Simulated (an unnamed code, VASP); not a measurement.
# Cross-check of SnS2 (Berndtite-2T) between VASP and the unnamed code, part 2 of 2

Aim: how closely do two programs agree when they are given the same cell, functional and k mesh? Of the first pair: The cell is taken from a series of runs on this material, whose earlier steps may have relaxed, scaled, displaced or heated it; both programs get it as it stands.

VASP 6.6.1 and the unnamed code.

So far: The structure; VASP: relaxation of cell and atoms, PBEsol, pair 1; the unnamed code: relaxation of cell and atoms, PBEsol, pair 1; Comparison.

## (5) VASP: relaxation of cell and atoms, PBEsol, pair 2

Level of this step: PBEsol; plane waves and PAW (Sn_d, S) (VASP).

The relaxed volume is the usual yardstick between codes: in a stiff, nearly cubic crystal its relative difference is about their pressure difference at one cell divided by the bulk modulus.

Contents of INCAR:

```
SYSTEM = SnS2
PREC = Accurate
ENCUT = 500
EDIFF = 1E-07
NELM = 120
ISMEAR = 0
SIGMA = 0.01
LREAL = .FALSE.
ALGO = Normal
GGA = PS
NBANDS = 19
LORBIT = 11
LWAVE = .FALSE.
LCHARG = .FALSE.
ISIF = 3
IBRION = 2
NSW = 80
EDIFFG = -0.005
LASPH = .TRUE.
GGA_COMPAT = .FALSE.
NELMIN = 4
EFERMI = MIDGAP
KPAR = 2
```

Contents of POSCAR:

```
SnS2
1.0
    3.6510810000      0.0000000000      0.0000000000
   -1.8255410000      3.1619290000      0.0000000000
    0.0000000000      0.0000000000      6.0616990000
Sn S
1 2
Direct
    0.0000000000      0.0000000000      0.0000000000
    0.3333334773      0.6666667721      0.2431493217
    0.6666667966      0.3333332279      0.7568505134
```

Contents of KPOINTS:

```
Automatic mesh
0
Gamma
9 9 4
0 0 0
```

Potentials, in the order of the species: Sn_d and S (PBE family, release 64).

The run is started by

```
$ mpirun -np 2 vasp_std
```

Numbers of over 12 decimals in the logs are rounded to 6 here.

The log of the run:

```text
[banner, memory and clock lines left out]
running    2 mpi-ranks, on    1 nodes
[...]
[... a notice as in an earlier step ...]

 LDA part: xc-table for (Slater+PW92), standard interpolation
 POSCAR, INCAR and KPOINTS ok, starting setup
[...]
entering main loop
       N       E                     dE             d eps       ncg     rms          rms(c)
DAV:   1     0.205479451627E+03    0.20548E+03   -0.12218E+04  1684   0.159E+03
DAV:   2     0.892809902331E+01   -0.19655E+03   -0.18989E+03  1784   0.396E+02
DAV:   3    -0.138487561144E+02   -0.22777E+02   -0.22322E+02  1985   0.119E+02
DAV:   4    -0.147065458020E+02   -0.85779E+00   -0.85598E+00  2051   0.242E+01
[...]
DAV:  12    -0.142719048433E+02   -0.12798E-05   -0.21953E-06  2091   0.110E-02    0.117E-02
DAV:  13    -0.142719060517E+02   -0.12084E-05   -0.20727E-06  1799   0.953E-03    0.271E-03
DAV:  14    -0.142719060556E+02   -0.38885E-08   -0.91576E-08  1613   0.200E-03
   1 F= -.14271906E+02 E0= -.14271906E+02  d E =-.142719E+02
[... from here on, the cycles between the ionic steps are left out ...]
   2 F= -.14271913E+02 E0= -.14271913E+02  d E =-.710350E-05
   3 F= -.14271919E+02 E0= -.14271919E+02  d E =-.125561E-04
   4 F= -.14271922E+02 E0= -.14271922E+02  d E =-.343362E-05
 trial-energy change:   -0.000003  1 .order   -0.000004   -0.000005   -0.000002
 step:   1.7237(harm=  1.7237)  dis= 0.00059  next Energy=   -14.271923 (dE=-0.475E-05)
 reached required accuracy - stopping structural energy minimisation
```

Parts of OUTCAR (step 5):

```text
  Total        0.0016510      0.0016510      0.0018504     -0.0000000      0.0000000     -0.0000000
  in kB        0.0378368      0.0378368      0.0424056     -0.0000000      0.0000000     -0.0000000
  external PRESSURE =       0.0393597 kB  Pullay stress =       0.0000000 kB

 POSITION                                       TOTAL-FORCE (eV/Angst)
 -----------------------------------------------------------------------------------
      1.82477      3.16059      6.06095        -0.000000     -0.000000     -0.000000
     -0.00000      2.10706      1.47402        -0.000000      0.000000      0.004090
      1.82477      1.05353      4.58692         0.000000     -0.000000     -0.004090
 -----------------------------------------------------------------------------------
    total drift:                               -0.000509     -0.000000      0.000515

  FREE ENERGIE OF THE ION-ELECTRON SYSTEM (eV)
  ---------------------------------------------------
  free  energy   TOTEN  =       -14.2719220453 eV

  energy  without entropy=      -14.2719220453  energy(sigma->0) =      -14.27192205

[... 1 part as in an earlier step ...]

[... 3 further parts left out ...]
[key lines of the parts left out:]
E-fermi :   4.9154
```

## (6) the unnamed code: relaxation of cell and atoms, PBEsol, pair 2

The same cell, functional and mesh now go to the unnamed code, which takes its cutoff from its data sets.

The cell is taken from a series of runs on this material, whose earlier steps may have relaxed, scaled, displaced or heated it; both programs get it as it stands.

Contents of input.yaml:

```yaml
crystal:
  lattice:
    - [3.6510812348, 0.0, 0.0]
    - [-1.8255406174, 3.1619291006, 0.0]
    - [0.0, 0.0, 6.0616989109]
  atoms:
    - { symbol: Sn, position: [0.0, 0.0, 0.0] }
    - { symbol: S, position: [0.3333333333, 0.6666666667, 0.2431493995] }
    - { symbol: S, position: [0.6666666667, 0.3333333333, 0.7568506005] }
kpoints:
  mp_grid: { grid: [9, 9, 4] }
hamiltonian:
  xc: pbesol
scf:
  occupations: { method: fixed }
output:
  forces: true
  stress: true
  eigenvalues: true
  write_density: true
  write_potential: true
  elf: true
  volumetric_format: npy
relax:
  adjacent_minimum: "off"
  f_tol: 0.001
  max_steps: 60
  cell: { stress_tol: 0.01 }
```

The run is started by

```
$ dft run input.yaml --threads 8 --pin off --max-ram 16384MiB --backend cpu --events-out ev --progress --plain --runs-dir out
```

The log of the run:

```text
[...]
Crystal: 3 atoms, lattice volume = 69.979 Å³
Basis set: ecut = 420 eV, 1341 PW (Γ), exchange–correlation on 50×50×90 points (8 copies of the dense FFT grid, shifted against one another)
Bands: 17, of which v1, the nominal top of the filled ones, is band 13 counted from 1 (12 counted from 0)
Symmetry: 12 space group operations
[...]
k-points: 43 of 324
[...]
--- Relaxed structure (4 steps of the walk, 4 accepted, 1 SCFs on fresh bases) ---
[...]
cell:  # Å, volume = 70.0698 Å³
    - [3.650978, 0, 3.5816658664407577e-19]
    - [-1.825489, 3.161839, -1.79083293322043e-19]
    - [5.9464522111794e-19, 0, 6.069905]
  atoms:
    - { symbol: Sn, position: [0, 0, 0] }
    - { symbol: S, position: [0.333333, 0.666667, 0.242828] }
    - { symbol: S, position: [0.666667, 0.333333, 0.757172] }
[key lines of the parts left out:]
SCF converged after 6 iterations
Free energy (F): -7720.832775 eV
Fermi energy:    5.919529 eV
P = ⅓ Tr σ = 0.0025 GPa (0.025 kbar)
```

Wall time 5.2 s (8 threads of Arm Neoverse N1, shared host); peak memory 0.44 GiB.

## (7) Side by side

The two programs side by side:

```
                                         quantity  unnamed  VASP  difference
                                      volume (Å³)   70.07  69.91     +0.23 %
edge a after relaxation, in the typed setting (Å)   3.651  3.650     +0.04 %
edge c after relaxation, in the typed setting (Å)   6.070  6.061     +0.15 %
```

## (8) the unnamed code: relaxation of cell and atoms, PBEsol, pair 3

The relaxed volume is the usual yardstick between codes: in a stiff, nearly cubic crystal its relative difference is about their pressure difference at one cell divided by the bulk modulus. Its start cell is another than that of the pair before, and may be another structure of the material.

The two relaxations start from unlike cells of this crystal, so only their ends are compared.

Contents of input.yaml:

```yaml
crystal:
  lattice:
    - [3.639, 0.0, 0.0]
    - [-1.8195, 3.1514664444, 0.0]
    - [0.0, 0.0, 5.868]
  atoms:
    - { symbol: Sn, position: [0.0, 0.0, 0.0] }
    - { symbol: S, position: [0.3333333333, 0.6666666667, 0.25] }
    - { symbol: S, position: [0.6666666667, 0.3333333333, 0.75] }
kpoints:
  mp_grid: { grid: [9, 9, 4] }
hamiltonian:
  xc: pbesol
scf:
  occupations: { method: gaussian, width: 0.02 }
output:
  forces: true
  stress: true
  eigenvalues: true
relax:
  adjacent_minimum: "off"
  f_tol: 0.005
  max_steps: 80
  cell: { stress_tol: 0.05 }
```

The log of the run:

```text
[...]
Crystal: 3 atoms, lattice volume = 67.295 Å³
Basis set: ecut = 420 eV, 1315 PW (Γ), exchange–correlation on 50×50×80 points (8 copies of the dense FFT grid, shifted against one another)
Bands: 17, of which v1, the nominal top of the filled ones, is band 13 counted from 1 (12 counted from 0)
Symmetry: 12 space group operations
[...]
k-points: 43 of 324
[...]
--- Relaxed structure (6 steps of the walk, 6 accepted, 1 SCFs on fresh bases) ---
[...]
cell:  # Å, volume = 69.9790 Å³
    - [3.651081, 0, 9.784934892002285e-18]
    - [-1.825541, 3.161929, -4.8924674460011464e-18]
    - [1.577851001539172e-17, 0, 6.061699]
  atoms:
    - { symbol: Sn, position: [0, 0, 0] }
    - { symbol: S, position: [0.333333, 0.666667, 0.243149] }
    - { symbol: S, position: [0.666667, 0.333333, 0.756851] }
[key lines of the parts left out:]
SCF converged after 5 iterations
Free energy (F): -7720.832766 eV
Fermi energy:    6.673328 eV
P = ⅓ Tr σ = 0.0078 GPa (0.078 kbar)
```

It took 6.6 s on 8 threads of Arm Neoverse N1, shared host; peak memory 0.44 GiB.

## (9) VASP: relaxation of cell and atoms, PBEsol, pair 3

Its own start cell and the same functional, mesh and smearing now go to VASP, with its own data sets.

INCAR: that of step 5 with these lines changed.

```diff
@@ -6,3 +6,3 @@
 ISMEAR = 0
-SIGMA = 0.01
+SIGMA = 0.02
 LREAL = .FALSE.
```

Contents of POSCAR:

```
SnS2
1.0
    3.6492728364      0.0000000000      0.0000000000
   -1.8246364182      3.1603625335      0.0000000000
    0.0000000000      0.0000000000      6.0682771261
Sn S
1 2
Direct
    0.0000000000      0.0000000000      0.0000000000
    0.3333334391      0.6666668782      0.2429717391
    0.6666667196      0.3333334391      0.7570282609
```

KPOINTS is that of step 5.

The run is started by

```
$ mpirun -np 2 vasp_std
```

The log of the run:

```text
[... set-up lines as in an earlier step ...]
 entering main loop
       N       E                     dE             d eps       ncg     rms          rms(c)
DAV:   1     0.203970432178E+03    0.20397E+03   -0.12255E+04  1716   0.158E+03
DAV:   2     0.902849767965E+01   -0.19494E+03   -0.18762E+03  1757   0.400E+02
DAV:   3    -0.138372886595E+02   -0.22866E+02   -0.22317E+02  1967   0.119E+02
DAV:   4    -0.147060044190E+02   -0.86872E+00   -0.86693E+00  2079   0.241E+01
[...]
DAV:  12    -0.142719064964E+02   -0.12443E-05   -0.22030E-06  2123   0.110E-02    0.117E-02
DAV:  13    -0.142719077104E+02   -0.12140E-05   -0.20712E-06  1814   0.952E-03    0.270E-03
DAV:  14    -0.142719077137E+02   -0.32705E-08   -0.90346E-08  1635   0.199E-03
   1 F= -.14271908E+02 E0= -.14271908E+02  d E =-.142719E+02
[... from here on, the cycles between the ionic steps are left out ...]
   2 F= -.14271911E+02 E0= -.14271911E+02  d E =-.291815E-05
   3 F= -.14271911E+02 E0= -.14271911E+02  d E =-.304651E-05
   4 F= -.14271913E+02 E0= -.14271913E+02  d E =-.197686E-05
   5 F= -.14271917E+02 E0= -.14271917E+02  d E =-.641798E-05
   6 F= -.14271920E+02 E0= -.14271920E+02  d E =-.936785E-05
   7 F= -.14271923E+02 E0= -.14271923E+02  d E =-.247019E-05
   8 F= -.14271880E+02 E0= -.14271880E+02  d E =0.404099E-04
[...]
reached required accuracy - stopping structural energy minimisation
```

From OUTCAR (step 9):

```text
  Total       -0.0136959     -0.0136958      0.0026688      0.0000000      0.0000000      0.0000000
  in kB       -0.3139906     -0.3139905      0.0611846      0.0000000      0.0000000      0.0000000
  external PRESSURE =      -0.1889322 kB  Pullay stress =       0.0000000 kB

 POSITION                                       TOTAL-FORCE (eV/Angst)
 -----------------------------------------------------------------------------------
      0.00000      0.00000     -0.00000         0.000000      0.000000     -0.000000
      0.00000      2.10760      1.47364        -0.000000      0.000000      0.004432
      1.82523      1.05380      4.58195         0.000000     -0.000000     -0.004432
 -----------------------------------------------------------------------------------
    total drift:                               -0.000000     -0.000511      0.000000

  FREE ENERGIE OF THE ION-ELECTRON SYSTEM (eV)
  ---------------------------------------------------
  free  energy   TOTEN  =       -14.2718797182 eV

  energy  without entropy=      -14.2718797182  energy(sigma->0) =      -14.27187972

[... 2 parts as in an earlier step ...]

[... 2 further parts left out ...]
[key lines of the parts left out:]
E-fermi :   4.9214
```

## (10) Side by side

Compared:

```
                                         quantity  unnamed  VASP  difference
                                      volume (Å³)   69.98  69.88     +0.13 %
edge a after relaxation, in the typed setting (Å)   3.651  3.651     +0.02 %
edge c after relaxation, in the typed setting (Å)   6.062  6.056     +0.10 %
```

## (11) Summary of results

| Item | Value |
| --- | --- |
| difference in volume (relaxation of cell and atoms, PBEsol, pair 1) | 0.13 % |
| difference in volume (relaxation of cell and atoms, PBEsol, pair 2) | 0.23 % |
| difference in volume (relaxation of cell and atoms, PBEsol, pair 3) | 0.13 % |

The difference in volume is 0.23 % (relaxation of cell and atoms, PBEsol, pair 2), within the 1.2 % picked in this series as the mark of a large difference, as far as the stopping tolerances let one tell. 3 further pairs of this series are not shown here. How closely two codes agree says nothing of how well the functional describes the real material.

[Lines on the potential files, build, host, timing and source positions are cut from VASP's logs without a mark.]

[Logs are printed without paths, hosts, clocks, repeated set-up lines and the standing remarks that a program may print on its own settings, such as how far it seeks lower states.]

[Hosts, paths, dates, database ids (printed as entryN), source tags and the programs' standing remarks are cut or masked in the printed files.]

[VASP runs that did not converge can be left out without a line of their own.]
